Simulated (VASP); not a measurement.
# WN2: band edges, masses and strain, part 2 of 11

Wanted: where the band edges of WN2 lie, how heavy the carriers are and how strain moves the gap. The start is a computed cell from the Materials Project.

VASP 6.6.1, plane waves and PAW; the level of theory is named at each step.

So far, least gap on mesh and path (eV): step 3 (bands on a dense mesh) 1.16.

### Step 4. Effective masses

Level of this step: LDA; plane waves and PAW (W, N) (VASP).

Masses follow from the curvature at each edge; two step lengths test the parabola and the numerical noise.

File INCAR:

```
SYSTEM = WN2
PREC = Accurate
ENCUT = 520
EDIFF = 1E-08
NELM = 100
ISMEAR = 0
SIGMA = 0.02
LREAL = .FALSE.
ALGO = Normal
GGA = CA
NBANDS = 14
LASPH = .TRUE.
LORBIT = 11
LWAVE = .FALSE.
LCHARG = .FALSE.
KPAR = 4
```

File POSCAR:

```
WN2
1.0
    2.9164120520      0.0000000000      0.0000000000
   -1.4582060260      2.5256869250      0.0000000000
    0.0000000000      0.0000000000      3.9011090000
W N
1 2
Direct
    0.6666666670      0.3333333330      0.5000000000
    0.0000000000      0.0000000000      0.8186871554
    0.0000000000      0.0000000000      0.1813128446
```

File KPOINTS:

```
Automatic mesh
0
Gamma
10 10 8
0 0 0
```

File KPOINTS_OPT:

```
points round the band edges
26
Reciprocal
  0.3333333300   0.3333333300   0.5000000000 1
  0.2753623200   0.2753623200   0.5000000000 1
  0.3296200388   0.3351899756   0.5000000000 1
  0.3370466212   0.3314766844   0.5000000000 1
  0.3333333300   0.3301175255   0.5000000000 1
  0.3333333300   0.3365491345   0.5000000000 1
  0.3333333300   0.3333333300   0.4950329538 1
  0.3333333300   0.3333333300   0.5049670462 1
  0.3194084882   0.3402957509   0.5000000000 1
  0.3472581718   0.3263709091   0.5000000000 1
  0.3333333300   0.3212740632   0.5000000000 1
  0.3333333300   0.3453925968   0.5000000000 1
  0.3333333300   0.3333333300   0.4813735766 1
  0.3333333300   0.3333333300   0.5186264234 1
  0.2716490288   0.2772189656   0.5000000000 1
  0.2790756112   0.2735056744   0.5000000000 1
  0.2753623200   0.2721465155   0.5000000000 1
  0.2753623200   0.2785781245   0.5000000000 1
  0.2753623200   0.2753623200   0.4950329538 1
  0.2753623200   0.2753623200   0.5049670462 1
  0.2614374782   0.2823247409   0.5000000000 1
  0.2892871618   0.2683998991   0.5000000000 1
  0.2753623200   0.2633030532   0.5000000000 1
  0.2753623200   0.2874215868   0.5000000000 1
  0.2753623200   0.2753623200   0.4813735766 1
  0.2753623200   0.2753623200   0.5186264234 1
```

PAW data sets: W and N (LDA family, release 64).

Launch:

```sh
$ mpirun -np 4 vasp_std
```

What it wrote:

```text
[... set-up lines as in an earlier step ...]
 entering main loop
       N       E                     dE             d eps       ncg     rms          rms(c)
DAV:   1     0.476396580579E+02    0.47640E+02   -0.78511E+03  1960   0.107E+03
DAV:   2    -0.340919096925E+02   -0.81732E+02   -0.74617E+02  2536   0.238E+02
DAV:   3    -0.374236968636E+02   -0.33318E+01   -0.32857E+01  2482   0.454E+01
DAV:   4    -0.374507366024E+02   -0.27040E-01   -0.27026E-01  2280   0.424E+00
DAV:   5    -0.374509728368E+02   -0.23623E-03   -0.23623E-03  2398   0.349E-01    0.369E+01
DAV:   6    -0.344174906064E+02    0.30335E+01   -0.88232E+00  2334   0.274E+01    0.120E+01
DAV:   7    -0.340812662475E+02    0.33622E+00   -0.12957E+00  2340   0.121E+01    0.115E+01
DAV:   8    -0.339947277746E+02    0.86538E-01   -0.18122E-01  2422   0.440E+00    0.186E+00
DAV:   9    -0.339889715527E+02    0.57562E-02   -0.23692E-02  2284   0.141E+00    0.693E-01
DAV:  10    -0.339886454292E+02    0.32612E-03   -0.15062E-03  2476   0.300E-01    0.678E-02
DAV:  11    -0.339886448337E+02    0.59554E-06   -0.55651E-05  2332   0.590E-02    0.494E-02
DAV:  12    -0.339886454529E+02   -0.61926E-06   -0.67546E-06  2544   0.216E-02    0.274E-03
DAV:  13    -0.339886453727E+02    0.80245E-07   -0.53883E-07  2248   0.695E-03    0.306E-03
DAV:  14    -0.339886453744E+02   -0.16937E-08   -0.43462E-08  2554   0.173E-03
   1 F= -.33988645E+02 E0= -.33988645E+02  d E =-.260865E-40
 Start KPOINTS_OPT (optional k-point list driver)
k-point batch [1-26\26]
       N       E                     dE             ncg
DAV:   1     0.275074106188E+04   -0.18834E+05      728
DAV:   2     0.932154201524E+03   -0.18186E+04      902
DAV:   3     0.867111759391E+03   -0.65042E+02      950
DAV:   4     0.866597993315E+03   -0.51377E+00      848
DAV:   5     0.866590852381E+03   -0.71409E-02      950
DAV:   6     0.866590638738E+03   -0.21364E-03      842
DAV:   7     0.866590630144E+03   -0.85936E-05      974
DAV:   8     0.866590629772E+03   -0.37172E-06      860
DAV:   9     0.866590629756E+03   -0.16530E-07      868
DAV:  10     0.866590629756E+03    0.66348E-09      706
```

It took 13 s on 4 MPI ranks of Intel Xeon Platinum 8488C (Sapphire Rapids), shared host; peak memory 0.65 GiB.

From OUTCAR (step 4):

```text
The static configuration has the point symmetry D_3h.

 Found     70 irreducible k-points:

   NELECT =      16.0000    total number of electrons

 E-fermi :   7.9378

 k-point     1 :       0.0000    0.0000    0.0000
  band No.  band energies     occupation
    ...
      4       1.8180      2.00000
      5       1.8180      2.00000
      6       5.8114      2.00000
      7       5.8114      2.00000
      8       6.6793      2.00000
      9       9.1815      0.00000
     10       9.1815      0.00000
     11      11.5477      0.00000
     12      12.1621      0.00000
     13      12.1621      0.00000
    ...

 k-point     2 :       0.1000    0.0000    0.0000
  band No.  band energies     occupation
    ...
      4       1.3993      2.00000
      5       1.9507      2.00000
      6       5.5737      2.00000
      7       5.7605      2.00000
      8       6.3784      2.00000
      9       9.2390      0.00000
     10       9.3401      0.00000
     11      12.1205      0.00000
     12      12.3687      0.00000
     13      12.5111      0.00000
    ...

  Total       -2.0619995     -2.0619995     -2.1985133     -0.0000000      0.0000000      0.0000000
  in kB     -114.9695044   -114.9695044   -122.5810106     -0.0000000      0.0000000      0.0000000
  external PRESSURE =    -117.5066731 kB  Pullay stress =       0.0000000 kB

 POSITION                                       TOTAL-FORCE (eV/Angst)
 -----------------------------------------------------------------------------------
      1.45821      0.84190      1.95055        -0.000000      0.000000     -0.000000
      0.00000      0.00000      3.19379         0.000000     -0.000000     -0.000300
      0.00000      0.00000      0.70732         0.000000     -0.000000      0.000300
 -----------------------------------------------------------------------------------
    total drift:                                0.000000     -0.000000      0.000000

  FREE ENERGIE OF THE ION-ELECTRON SYSTEM (eV)
  ---------------------------------------------------
  free  energy   TOTEN  =       -33.9886453744 eV

  energy  without entropy=      -33.9886453744  energy(sigma->0) =      -33.98864537

[... 9 parts as in an earlier step ...]

[... 5 further parts left out ...]
```

This step gave:

```
SCF cycles            : 14
bands                 : 14
irreducible k-points  : 70
Fermi energy          : 7.938 eV
least direct gap at k : 0.3, 0.3, 0.5
```

Central differences; holes have negative curvature. Effective masses along the Cartesian axes:

```
edge  band from the gap  direction  step (Å⁻¹)  mass (electron masses)
 VBM                 -1          x       0.008                 -0.5129
 VBM                 -1          y       0.008                 -0.5129
 VBM                 -1          z       0.008                 -0.3434
 VBM                 -1          x        0.03                 -0.5116
 VBM                 -1          y        0.03                 -0.5117
 VBM                 -1          z        0.03                 -0.3432
 CBM                  1          x       0.008                  0.3336
 CBM                  1          y       0.008                   0.454
 CBM                  1          z       0.008                   1.389
 CBM                  1          x        0.03                  0.3373
 CBM                  1          y        0.03                   0.464
 CBM                  1          z        0.03                   1.368
```

The run ends at a pressure of -11.75 GPa, with forces up to 3.0e-4 eV/Å.

### Step 5. Bands with spin-orbit coupling

This step: LDA, spin-orbit coupling; plane waves and PAW (W, N) (VASP 6.6.1).

Spin-orbit coupling can split and shift the band edges, more so for heavy elements, so the bands are solved again with spinors.

File INCAR:

```
SYSTEM = WN2
PREC = Accurate
ENCUT = 520
EDIFF = 1E-06
NELM = 100
ISMEAR = 0
SIGMA = 0.02
LREAL = .FALSE.
ALGO = Normal
GGA = CA
LNONCOLLINEAR = .TRUE.
MAGMOM = 0 0 0 0 0 0 0 0 0
NBANDS = 28
GGA_COMPAT = .FALSE.
LASPH = .TRUE.
LSORBIT = .TRUE.
LMAXMIX = 4
LORBIT = 11
LWAVE = .FALSE.
LCHARG = .FALSE.
KPAR = 4
ISIF = 2
```

POSCAR is that of step 4.

KPOINTS is that of step 4.

File KPOINTS_OPT:

```
Line mode
16
Line-mode
Reciprocal
  0.00000000   0.00000000   0.00000000 GAMMA
  0.50000000   0.00000000   0.00000000 M

  0.50000000   0.00000000   0.00000000 M
  0.33333333   0.33333333   0.00000000 K

  0.33333333   0.33333333   0.00000000 K
  0.00000000   0.00000000   0.00000000 GAMMA

  0.00000000   0.00000000   0.00000000 GAMMA
  0.00000000   0.00000000   0.50000000 A

  0.00000000   0.00000000   0.50000000 A
  0.50000000   0.00000000   0.50000000 L

  0.50000000   0.00000000   0.50000000 L
  0.33333333   0.33333333   0.50000000 H

  0.33333333   0.33333333   0.50000000 H
  0.00000000   0.00000000   0.50000000 A

  0.50000000   0.00000000   0.50000000 L
  0.50000000   0.00000000   0.00000000 M

  0.33333333   0.33333333   0.00000000 K
  0.33333333   0.33333333   0.50000000 H
```

Launch:

```sh
$ mpirun -np 4 vasp_ncl
```

What it wrote:

```text
[... set-up lines as in an earlier step ...]
 entering main loop
       N       E                     dE             d eps       ncg     rms          rms(c)
DAV:   1     0.616284263832E+02    0.61628E+02   -0.78438E+03  6160   0.108E+03
DAV:   2    -0.324720719033E+02   -0.94100E+02   -0.87015E+02  7508   0.265E+02
DAV:   3    -0.375153767839E+02   -0.50433E+01   -0.49240E+01  7580   0.573E+01
DAV:   4    -0.375751141970E+02   -0.59737E-01   -0.59522E-01  7404   0.642E+00
DAV:   5    -0.375757552716E+02   -0.64107E-03   -0.64088E-03  7452   0.596E-01    0.373E+01
DAV:   6    -0.345651701518E+02    0.30106E+01   -0.86979E+00  7604   0.273E+01    0.117E+01
DAV:   7    -0.342352660498E+02    0.32990E+00   -0.12826E+00  7412   0.125E+01    0.119E+01
DAV:   8    -0.341533931556E+02    0.81873E-01   -0.18844E-01  6892   0.436E+00    0.204E+00
DAV:   9    -0.341456319693E+02    0.77612E-02   -0.27889E-02  6656   0.150E+00    0.674E-01
DAV:  10    -0.341453305685E+02    0.30140E-03   -0.20189E-03  7588   0.371E-01    0.497E-01
DAV:  11    -0.341452625801E+02    0.67988E-04   -0.29748E-04  6980   0.146E-01    0.116E-01
DAV:  12    -0.341452346132E+02    0.27967E-04   -0.43065E-05  6892   0.552E-02    0.383E-02
DAV:  13    -0.341452350156E+02   -0.40240E-06   -0.13853E-06  6352   0.109E-02
   1 F= -.34145235E+02 E0= -.34145235E+02  d E =-.172002E-33  mag=     0.0000     0.0000    -0.0000
 Start KPOINTS_OPT (optional k-point list driver)
k-point batch [1-110\144]
       N       E                     dE             ncg
DAV:   1     0.105954358039E+05   -0.37905E+05     6160
DAV:   2     0.478870704294E+03   -0.10117E+05     7576
DAV:   3    -0.323932787729E+02   -0.51126E+03     7660
DAV:   4    -0.383911495803E+02   -0.59979E+01     7444
DAV:   5    -0.384674612612E+02   -0.76312E-01     7332
DAV:   6    -0.384694170373E+02   -0.19558E-02     7564
DAV:   7    -0.384694772127E+02   -0.60175E-04     6592
DAV:   8    -0.384694793535E+02   -0.21407E-05     5344
DAV:   9    -0.384694795046E+02   -0.15115E-06     4208
k-point batch [111-144\144]
       N       E                     dE             ncg
DAV:   1     0.347435997828E+05   -0.20133E+05     1904
DAV:   2     0.317951755461E+05   -0.29484E+04     2304
DAV:   3     0.316499791408E+05   -0.14520E+03     2392
DAV:   4     0.316484032821E+05   -0.15759E+01     2332
DAV:   5     0.316483823560E+05   -0.20926E-01     2276
DAV:   6     0.316483818777E+05   -0.47828E-03     2328
DAV:   7     0.316483818614E+05   -0.16240E-04     1996
DAV:   8     0.316483818608E+05   -0.61751E-06     1748
```

Wall time 1.7 min (4 MPI ranks); peak memory 1.5 GiB; 6.6 min of CPU time.

From OUTCAR (step 5):

```text
   k-points           NKPTS =    110   k-points in BZ     NKDIM =    110   number of bands    NBANDS=     28

   NELECT =      16.0000    total number of electrons

 E-fermi :   8.0799

 k-point     1 :       0.0000    0.0000    0.0000
  band No.  band energies     occupation
    ...
     12       5.6811      1.00000
     13       5.8804      1.00000
     14       5.8804      1.00000
     15       6.7219      1.00000
     16       6.7219      1.00000
     17       8.9705      0.00000
     18       8.9705      0.00000
     19       9.3949      0.00000
     20       9.3949      0.00000
     21      11.5464      0.00000
    ...

  Total       -2.0999431     -2.0999431     -2.2351359      0.0000000      0.0000000      0.0000000
  in kB     -117.0850982   -117.0850982   -124.6229502      0.0000000      0.0000000      0.0000000
  external PRESSURE =    -119.5977155 kB  Pullay stress =       0.0000000 kB

 POSITION                                       TOTAL-FORCE (eV/Angst)
 -----------------------------------------------------------------------------------
      1.45821      0.84190      1.95055        -0.000000      0.000000      0.000000
      0.00000      0.00000      3.19379         0.000000      0.000000      0.016797
      0.00000      0.00000      0.70732        -0.000000      0.000000     -0.016797
 -----------------------------------------------------------------------------------
    total drift:                                0.000000     -0.000000      0.000000

  FREE ENERGIE OF THE ION-ELECTRON SYSTEM (eV)
  ---------------------------------------------------
  free  energy   TOTEN  =       -34.1452350156 eV

  energy  without entropy=      -34.1452350156  energy(sigma->0) =      -34.14523502

 Spin-Orbit-Coupling matrix elements
 Ion:    1  E_soc:     -0.3173379
 Ion:    2  E_soc:     -0.0003863
 Ion:    3  E_soc:     -0.0003863

 magnetization (x)
# of ion       s       p       d       tot
------------------------------------------
    1        0.000  -0.000  -0.000  -0.000
    2        0.000   0.000   0.000   0.000
    3       -0.000   0.000   0.000  -0.000
--------------------------------------------------
tot         -0.000  -0.000  -0.000  -0.000

 magnetization (y)
# of ion       s       p       d       tot
------------------------------------------
    1        0.000   0.000   0.000   0.000
    2       -0.000  -0.000   0.000  -0.000
    3        0.000   0.000   0.000   0.000
--------------------------------------------------
tot         -0.000   0.000   0.000   0.000

 magnetization (z)
# of ion       s       p       d       tot
------------------------------------------
    1        0.000  -0.000   0.000  -0.000
    2        0.000   0.000   0.000   0.000
    3        0.000   0.000   0.000   0.000
--------------------------------------------------
tot          0.000   0.000   0.000   0.000

[... 6 parts as in an earlier step ...]

[... 10 further parts left out ...]
```

This step gave:

```
SCF cycles                        : 13
bands                             : 28
irreducible k-points              : 110
free energy (TOTEN)               : -34.15 eV
Fermi energy                      : 8.080 eV
pressure                          : -11.96 GPa
least gap on mesh and path        : 0.8424 eV
least direct gap on mesh and path : 1.117 eV
conduction bottom at k            : 0, 0, 0.03333
least direct gap at k             : 0.3111, 0.3111, 0.5
```

The spin moment in the PAW sphere vanishes on all atoms.

On-site spin-orbit energy by atom:

```
atom  on-site spin-orbit energy (eV)
  W1                          -0.317
  N2                           0.000
  N3                           0.000
```

The electronic bands at the labelled points (eV, zero at the valence-band top; v1 is the highest filled band, c1 the lowest empty one):

```
          point     v4     v3     v2     v1    c1    c2    c3    c4
              Γ  -2.22  -2.22  -1.38  -1.38  0.87  0.87  1.30  1.30
0.53 of the way  -2.82  -2.82  -2.53  -2.53  1.64  1.64  2.08  2.08
              M  -3.33  -3.33  -2.46  -2.46  2.73  2.73  3.24  3.24
0.47 of the way  -2.33  -2.19  -1.83  -1.74  1.89  2.05  3.59  4.23
              K  -1.83  -1.50  -0.97  -0.91  1.01  1.05  4.17  4.32
0.53 of the way  -2.68  -2.64  -2.12  -2.07  1.44  1.80  2.08  2.27
              Γ  -2.22  -2.22  -1.38  -1.38  0.87  0.87  1.30  1.30
0.47 of the way  -3.26  -3.14  -1.88  -1.88  1.57  1.90  1.90  2.10
              A  -4.43  -4.43  -3.43  -3.43  2.07  2.07  2.36  2.36
0.53 of the way  -2.93  -2.93  -2.10  -2.10  2.22  2.22  3.12  3.12
              L  -2.19  -2.19  -1.23  -1.23  3.23  3.23  3.67  3.67
0.47 of the way  -2.61  -2.43  -0.97  -0.85  1.90  1.92  2.93  3.13
              H  -3.93  -3.67  -0.38   0.00  1.21  1.56  1.57  1.67
0.53 of the way  -3.10  -2.98  -2.04  -1.98  1.95  2.13  2.99  3.23
              A  -4.43  -4.43  -3.43  -3.43  2.07  2.07  2.36  2.36
      jump to L  -2.19  -2.19  -1.23  -1.23  3.23  3.23  3.67  3.67
0.47 of the way  -2.51  -2.44  -2.32  -2.17  2.87  3.02  3.43  3.51
              M  -3.33  -3.33  -2.46  -2.46  2.73  2.73  3.24  3.24
      jump to K  -1.83  -1.50  -0.97  -0.91  1.01  1.05  4.17  4.32
0.47 of the way  -2.12  -2.10  -1.43  -1.02  1.24  1.28  2.62  3.02
              H  -3.93  -3.67  -0.38   0.00  1.21  1.56  1.57  1.67
```

Of the projections kept (W, N), the largest for each band there; the rest of the weight can lie on other orbitals:

```
point      v4      v3      v2      v1      c1      c2      c3      c4
    Γ  W 0.53  W 0.53  W 0.80  W 0.80  W 0.67  W 0.67  W 0.72  W 0.72
    M  N 0.59  N 0.59  W 0.84  W 0.84  W 0.89  W 0.89  W 0.95  W 0.95
    K  W 0.90  W 0.83  N 0.76  N 0.71  W 0.91  W 0.91  W 0.81  W 0.78
    Γ  W 0.53  W 0.53  W 0.80  W 0.80  W 0.67  W 0.67  W 0.72  W 0.72
    A  W 0.71  W 0.71  W 0.85  W 0.85  W 0.86  W 0.86  W 0.87  W 0.87
    L  W 0.80  W 0.80  N 0.68  N 0.68  W 0.86  W 0.86  W 0.88  W 0.88
```

(Part 2 of 11 ends here.)

[Lines on the potential files, build, host, timing and source positions are cut from VASP's logs without a mark.]

[Logs are printed without paths, hosts, clocks, repeated set-up lines and the standing remarks that a program may print on its own settings, such as how far it seeks lower states.]

[Hosts, paths, dates, database ids (printed as entryN), source tags and the programs' standing remarks are cut or masked in the printed files.]

[In band tables of VASP the shares of atoms and orbitals are scaled to a sum of 1 inside the atoms' spheres.]
